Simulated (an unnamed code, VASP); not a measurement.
# Cross-check of SrMn2As2 between VASP and the unnamed code

Wanted: the spread between two codes on one cell, functional and k mesh.

Main program and level: unnamed code; plane waves, with VASP 6.6.1 beside it; relaxation of cell and atoms at PBEsol.

## Step 1: The structure

Symmetry: P-3m1, No. 164, trigonal system. Conventional cell: a = 4.076 Å, b = 4.076 Å, c = 7.351 Å, α = 90.00°, β = 90.00°, γ = 120.00°. Nearest to Sr lie 6 As at 3.14 Å. Nearest to As lie 4 Mn at 2.43 to 2.48 Å and 3 Sr at 3.14 Å. Nearest to Mn lie 4 As at 2.43 to 2.48 Å. Farther neighbours are not listed.

As a file:

```cif
data_structure
_symmetry_space_group_name_H-M 'P-3m1'
_symmetry_Int_Tables_number 164
_cell_length_a 4.0763
_cell_length_b 4.0763
_cell_length_c 7.3515
_cell_angle_alpha 90.000
_cell_angle_beta 90.000
_cell_angle_gamma 120.000
_cell_volume 105.79
loop_
_atom_site_label
_atom_site_type_symbol
_atom_site_symmetry_multiplicity
_atom_site_Wyckoff_symbol
_atom_site_fract_x
_atom_site_fract_y
_atom_site_fract_z
_atom_site_occupancy
Sr1 Sr 1 a 0.00000 0.00000 0.00000 1
As1 As 2 d 0.33333 0.66667 0.28204 1
Mn1 Mn 2 d 0.33333 0.66667 0.61232 1
```

## Step 2: VASP: relaxation of cell and atoms, PBEsol

The relaxed volume is the usual yardstick between codes: its relative difference is about their pressure difference at one cell divided by the bulk modulus.

Lines of VASP's logs that name or quote its potential files are left out.

Contents of INCAR:

```
SYSTEM = SrMn2As2
PREC = Accurate
ENCUT = 450
EDIFF = 1E-06
NELM = 100
ISMEAR = 1
SIGMA = 0.1
LREAL = .FALSE.
ALGO = Normal
GGA = PS
NBANDS = 31
ISPIN = 2
MAGMOM = 0 0 0 4 -4
LMAXMIX = 4
LORBIT = 11
LWAVE = .FALSE.
LCHARG = .FALSE.
KPAR = 4
IBRION = 2
NSW = 50
ISIF = 3
EDIFFG = -0.01
```

Contents of POSCAR:

```
SrMn2As2
1.0
    4.0763099881      0.0000000000      0.0000000000
   -2.0381549941      3.5301880034      0.0000000000
    0.0000000000      0.0000000000      7.3514670000
Sr As Mn
1 2 2
Direct
    0.0000000000      0.0000000000      0.0000000000
    0.3333333333      0.6666666667      0.2820430000
    0.6666666667      0.3333333333      0.7179570000
    0.3333333333      0.6666666667      0.6123170000
    0.6666666667      0.3333333333      0.3876830000
```

Contents of KPOINTS:

```
Automatic mesh
0
Gamma
8 8 4
0 0 0
```

The projector-augmented-wave data sets are Sr_sv, As and Mn_pv (PBE family, release 64).

Started as:

```sh
$ mpirun -np 4 vasp_std
```

Numbers of over 12 decimals in the logs are rounded to 6 here.

The program printed:

```text
[banner, memory and clock lines left out]
running    4 mpi-ranks, on    1 nodes
 distrk:  each k-point on    1 cores,    4 groups
 distr:  one band on    1 cores,    1 groups

 POSCAR found type information on POSCAR SrAsMn
 POSCAR found :  3 types and       5 ions
|                                                                             |
|               ----> ADVICE to this user running VASP <----                  |
|                                                                             |
|     You enforced a specific xc type in the INCAR file but a different       |
|     [... a line on the potential file left out ...]
|     I HOPE YOU KNOW WHAT YOU ARE DOING!                                     |
|                                                                             |

 LDA part: xc-table for (Slater+PW92), standard interpolation
 POSCAR, INCAR and KPOINTS ok, starting setup
 FFT: planning ... GRIDC
 FFT: planning ... GRID_SOFT
 FFT: planning ... GRID
 WAVECAR not read
 entering main loop
       N       E                     dE             d eps       ncg     rms          rms(c)
DAV:   1     0.409210476990E+03    0.40921E+03   -0.22709E+04  4748   0.138E+03
DAV:   2    -0.733994575522E+01   -0.41655E+03   -0.39995E+03  4403   0.393E+02
DAV:   3    -0.365709761944E+02   -0.29231E+02   -0.28359E+02  5571   0.105E+02
DAV:   4    -0.376535416752E+02   -0.10826E+01   -0.10776E+01  6722   0.172E+01
DAV:   5    -0.376823073520E+02   -0.28766E-01   -0.28749E-01  5719   0.245E+00    0.294E+01
DAV:   6    -0.403611259196E+02   -0.26788E+01   -0.71427E+01  5857   0.652E+01    0.312E+01
DAV:   7    -0.339441662537E+02    0.64170E+01   -0.44362E+01  5401   0.588E+01    0.135E+01
DAV:   8    -0.341067742516E+02   -0.16261E+00   -0.38095E+00  5143   0.105E+01    0.806E+00
DAV:   9    -0.339214306173E+02    0.18534E+00   -0.11829E+00  5863   0.881E+00    0.245E+00
DAV:  10    -0.339386942058E+02   -0.17264E-01   -0.19886E-01  6166   0.236E+00    0.904E-01
DAV:  11    -0.339443201595E+02   -0.56260E-02   -0.19481E-02  5343   0.106E+00    0.360E-01
DAV:  12    -0.339456954626E+02   -0.13753E-02   -0.47173E-03  5777   0.417E-01    0.190E-01
DAV:  13    -0.339456639999E+02    0.31463E-04   -0.77760E-04  5822   0.258E-01    0.734E-02
DAV:  14    -0.339456757239E+02   -0.11724E-04   -0.46195E-04  5842   0.135E-01    0.398E-02
DAV:  15    -0.339456797525E+02   -0.40286E-05   -0.33201E-05  4814   0.366E-02    0.211E-02
DAV:  16    -0.339456788131E+02    0.93948E-06   -0.79601E-06  5571   0.246E-02
   1 F= -.33945679E+02 E0= -.33944682E+02  d E =-.339457E+02  mag=     0.0000
[...]
2 F= -.33976667E+02 E0= -.33976277E+02  d E =-.309884E-01  mag=     0.0000
[...]
3 F= -.33976762E+02 E0= -.33976328E+02  d E =-.310831E-01  mag=     0.0000
[...]
4 F= -.33982227E+02 E0= -.33982169E+02  d E =-.546490E-02  mag=     0.0000
[...]
5 F= -.33983904E+02 E0= -.33984221E+02  d E =-.714248E-02  mag=     0.0000
 curvature:  -1.07 expect dE=-0.220E-02 dE for cont linesearch -0.814E-05
 trial: gam= 0.31691 g(F)=  0.299E-03 g(S)=  0.177E-02 ort =-0.254E-03 (trialstep = 0.119E+01)
 search vector abs. value=  0.275E-02
 bond charge predicted
       N       E                     dE             d eps       ncg     rms          rms(c)
DAV:   1    -0.340227839547E+02   -0.38880E-01   -0.51704E-01  4778   0.729E+00    0.195E+00
DAV:   2    -0.340263175221E+02   -0.35336E-02   -0.46800E-01  5224   0.724E+00    0.237E+00
DAV:   3    -0.339855918345E+02    0.40726E-01   -0.11469E-01  5192   0.389E+00    0.311E-01
DAV:   4    -0.339856074530E+02   -0.15618E-04   -0.11376E-02  6632   0.513E-01    0.274E-01
DAV:   5    -0.339851018421E+02    0.50561E-03   -0.22106E-03  6530   0.411E-01    0.189E-01
DAV:   6    -0.339851329735E+02   -0.31131E-04   -0.17721E-04  6812   0.736E-02    0.139E-01
DAV:   7    -0.339851203350E+02    0.12639E-04   -0.15732E-04  7226   0.847E-02    0.216E-02
DAV:   8    -0.339851218517E+02   -0.15167E-05   -0.16771E-05  5376   0.244E-02    0.105E-02
DAV:   9    -0.339851219284E+02   -0.76690E-07   -0.70034E-07  3192   0.533E-03
   6 F= -.33985122E+02 E0= -.33985367E+02  d E =-.121752E-02  mag=     0.0000
 trial-energy change:   -0.001218  1 .order   -0.001247   -0.002363   -0.000131
 step:   1.2664(harm=  1.2600)  dis= 0.00813  next Energy=   -33.985126 (dE=-0.122E-02)
 reached required accuracy - stopping structural energy minimisation
```

OUTCAR, selected parts (step 2):

```text
ion  position               nearest neighbor table
   1  0.000  0.000  0.000-   2 3.14   3 3.14   3 3.14   2 3.14   3 3.14   2 3.14   4 3.70   5 3.70
                             5 3.70   4 3.70   4 3.70   5 3.70
   2  0.333  0.667  0.282-   4 2.43   5 2.48   5 2.48   5 2.48   1 3.14   1 3.14   1 3.14
   3  0.667  0.333  0.718-   5 2.43   4 2.48   4 2.48   4 2.48   1 3.14   1 3.14   1 3.14
   4  0.333  0.667  0.612-   2 2.43   3 2.48   3 2.48   3 2.48   5 2.88   5 2.88   5 2.88   1 3.70
                             1 3.70   1 3.70
   5  0.667  0.333  0.388-   3 2.43   2 2.48   2 2.48   2 2.48   4 2.88   4 2.88   4 2.88   1 3.70
                             1 3.70   1 3.70

  LATTYP: Found a hexagonal cell.
 ALAT       =     4.0763099881
 C/A-ratio  =     1.8034612239

 Subroutine GETGRP returns: Found 12 space group operations
 (whereof 12 operations were pure point group operations)

The static configuration has the point symmetry D_3d.

 Found     35 irreducible k-points:

   k-points           NKPTS =     35   k-points in BZ     NKDIM =     35   number of bands    NBANDS=     31

   dimension x,y,z NGX =    28 NGY =   28 NGZ =   54
   dimension x,y,z NGXF=    56 NGYF=   56 NGZF=  108

   ENCUT  =  450.0 eV  33.07 Ry    5.75 a.u.   7.05  7.05 12.72*2*pi/ulx,y,z

   NELECT =      46.0000    total number of electrons

 k-points in reciprocal lattice and weights: Automatic mesh
   0.00000000  0.00000000  0.00000000       0.004
   0.12500000  0.00000000  0.00000000       0.023
   0.25000000  0.00000000  0.00000000       0.023
   0.37500000  0.00000000  0.00000000       0.023
   0.50000000  0.00000000  0.00000000       0.012
   0.12500000  0.12500000  0.00000000       0.023
   0.25000000  0.12500000  0.00000000       0.047
   0.37500000  0.12500000  0.00000000       0.047
   0.25000000  0.25000000  0.00000000       0.023
[...]
0.25000000  0.25000000  0.50000000       0.023
   0.37500000  0.25000000  0.50000000       0.023

 average (electrostatic) potential at core
       1 -35.8934       2 -48.9719       3 -48.9719       4 -69.6106       5 -69.6106

 E-fermi :   5.0301

 spin component 1
 k-point     1 :       0.0000    0.0000    0.0000
  band No.  band energies     occupation
    ...
     17       1.9397      1.00000
     18       1.9397      1.00000
     19       3.2262      1.00000
     20       3.2262      1.00000
     21       4.3979      1.00000
     22       5.2318     -0.00755
     23       5.2318     -0.00755
     24       6.0773     -0.00000
     25       6.0773     -0.00000
     26       6.5373     -0.00000
    ...

 k-point     2 :       0.1250    0.0000    0.0000
  band No.  band energies     occupation
    ...
     19       3.0281      1.00000
     20       3.2127      1.00000
     21       4.3409      1.00000
     22       4.7077      1.00003
     23       5.0048      0.70629
     24       5.5472     -0.00000
     25       6.0901     -0.00000
     26       6.7209     -0.00000
     27       7.0272     -0.00000
     28       7.4626      0.00000
    ...

 k-point     3 :       0.2500    0.0000    0.0000
  band No.  band energies     occupation
    ...
     19       2.7350      1.00000
     20       3.1803      1.00000
     21       3.7559      1.00000
     22       4.2159      1.00000
     23       4.4945      1.00000
     24       5.1286     -0.02354
     25       6.1090     -0.00000
     26       6.2597     -0.00000
     27       6.8059     -0.00000
     28       7.0822      0.00000
    ...

 k-point     4 :       0.3750    0.0000    0.0000
  band No.  band energies     occupation
    ...
     20       3.1468      1.00000
     21       3.2061      1.00000
     22       3.8373      1.00000
     23       4.0069      1.00000
     24       4.9441      1.00378
     25       5.9871     -0.00000
     26       6.0560     -0.00000
     27       6.1675     -0.00000
     28       6.8486     -0.00000
     29       7.9820      0.00000
    ...

 k-point     5 :       0.5000    0.0000    0.0000
  band No.  band energies     occupation
    ...
     20       2.9068      1.00000
     21       3.1313      1.00000
     22       3.6145      1.00000
     23       3.7956      1.00000
     24       4.9269      1.02808
     25       5.8294     -0.00000
     26       5.9834     -0.00000
     27       6.0059     -0.00000
     28       6.7896     -0.00000
     29       7.9766      0.00000
    ...

 k-point     6 :       0.1250    0.1250    0.0000
  band No.  band energies     occupation
    ...
     19       2.8273      1.00000
     20       3.1285      1.00000
     21       4.0514      1.00000
     22       4.1691      1.00000
     23       4.6170      1.00000
     24       5.2833     -0.00100
     25       6.0793     -0.00000
     26       6.4025     -0.00000
     27       6.8626     -0.00000
     28       7.2954      0.00000
    ...

  Total       -0.0427824     -0.0427824     -0.0052857      0.0000000      0.0000000      0.0000000
  in kB       -0.6488046     -0.6488046     -0.0801588      0.0000000      0.0000000      0.0000000
  external PRESSURE =      -0.4592560 kB  Pullay stress =       0.0000000 kB

  energy-cutoff  :      450.00
  volume of cell :      105.65
      direct lattice vectors                 reciprocal lattice vectors
     4.123888021 -0.000000000 -0.000000000     0.242489611  0.140001442  0.000000000
    -2.061944011  3.571391789  0.000000000     0.000000000  0.280002884  0.000000000
     0.000000000 -0.000000000  7.173266280     0.000000000  0.000000000  0.139406508

 POSITION                                       TOTAL-FORCE (eV/Angst)
 -----------------------------------------------------------------------------------
     -2.06194      3.57139      0.00000         0.000000      0.000000      0.000000
     -0.00000      2.38093      1.99206         0.000000     -0.000000      0.001774
      2.06194      1.19046      5.18120        -0.000000      0.000000     -0.001774
     -0.00000      2.38093      4.37641        -0.000000      0.000000     -0.005280
      2.06194      1.19046      2.79686         0.000000     -0.000000      0.005280
 -----------------------------------------------------------------------------------
    total drift:                                0.000000     -0.000000      0.000000

  FREE ENERGIE OF THE ION-ELECTRON SYSTEM (eV)
  ---------------------------------------------------
  free  energy   TOTEN  =       -33.9851219284 eV

  energy  without entropy=      -33.9858580552  energy(sigma->0) =      -33.98536730

 reached required accuracy - stopping structural energy minimisation

 total charge
# of ion       s       p       d       tot
------------------------------------------
    1        2.014   5.752   0.254   8.020
    2        1.203   1.644   0.039   2.886
    3        1.203   1.644   0.039   2.886
    4        0.295   6.262   5.027  11.584
    5        0.295   6.262   5.027  11.584
--------------------------------------------------
tot          5.009  21.564  10.386  36.959

 magnetization (x)
# of ion       s       p       d       tot
------------------------------------------
    1        0.000   0.000   0.000   0.000
    2       -0.001   0.022  -0.008   0.013
    3        0.001  -0.022   0.008  -0.013
    4        0.040   0.054   3.358   3.452
    5       -0.040  -0.054  -3.358  -3.452
--------------------------------------------------
tot          0.000   0.000   0.000   0.000

[... 1 further part left out ...]
```

CONTCAR:

```
SrMn2As2
   1.00000000000000
     4.1238880210702886   -0.0000000000006750   -0.0000000000000000
    -2.0619440105863132    3.5713917886148820    0.0000000000000000
     0.0000000000000000   -0.0000000000000000    7.1732662801791047
  Sr              As              Mn
     1     2     2
Direct
     0.0000000000000000    1.0000000000000000    0.0000000000000000
     0.3333333332999970    0.6666666667000030    0.2777064669317433
     0.6666666667000030    0.3333333332999970    0.7222935330682567
     0.3333333332999970    0.6666666667000030    0.6101000153368458
     0.6666666667000030    0.3333333332999970    0.3898999846631542
```

The run keeps the 12 symmetry operations of its start, so it cannot find a distortion of lower symmetry.

[end of part 1 of 2]

[Lines on the potential files, build, host, timing and source positions are cut from VASP's logs without a mark.]

[Logs are printed without paths, hosts, clocks, repeated set-up lines and the standing remarks that a program may print on its own settings, such as how far it seeks lower states.]

[Hosts, paths, dates, database ids (printed as entryN), source tags and the programs' standing remarks are cut or masked in the printed files.]
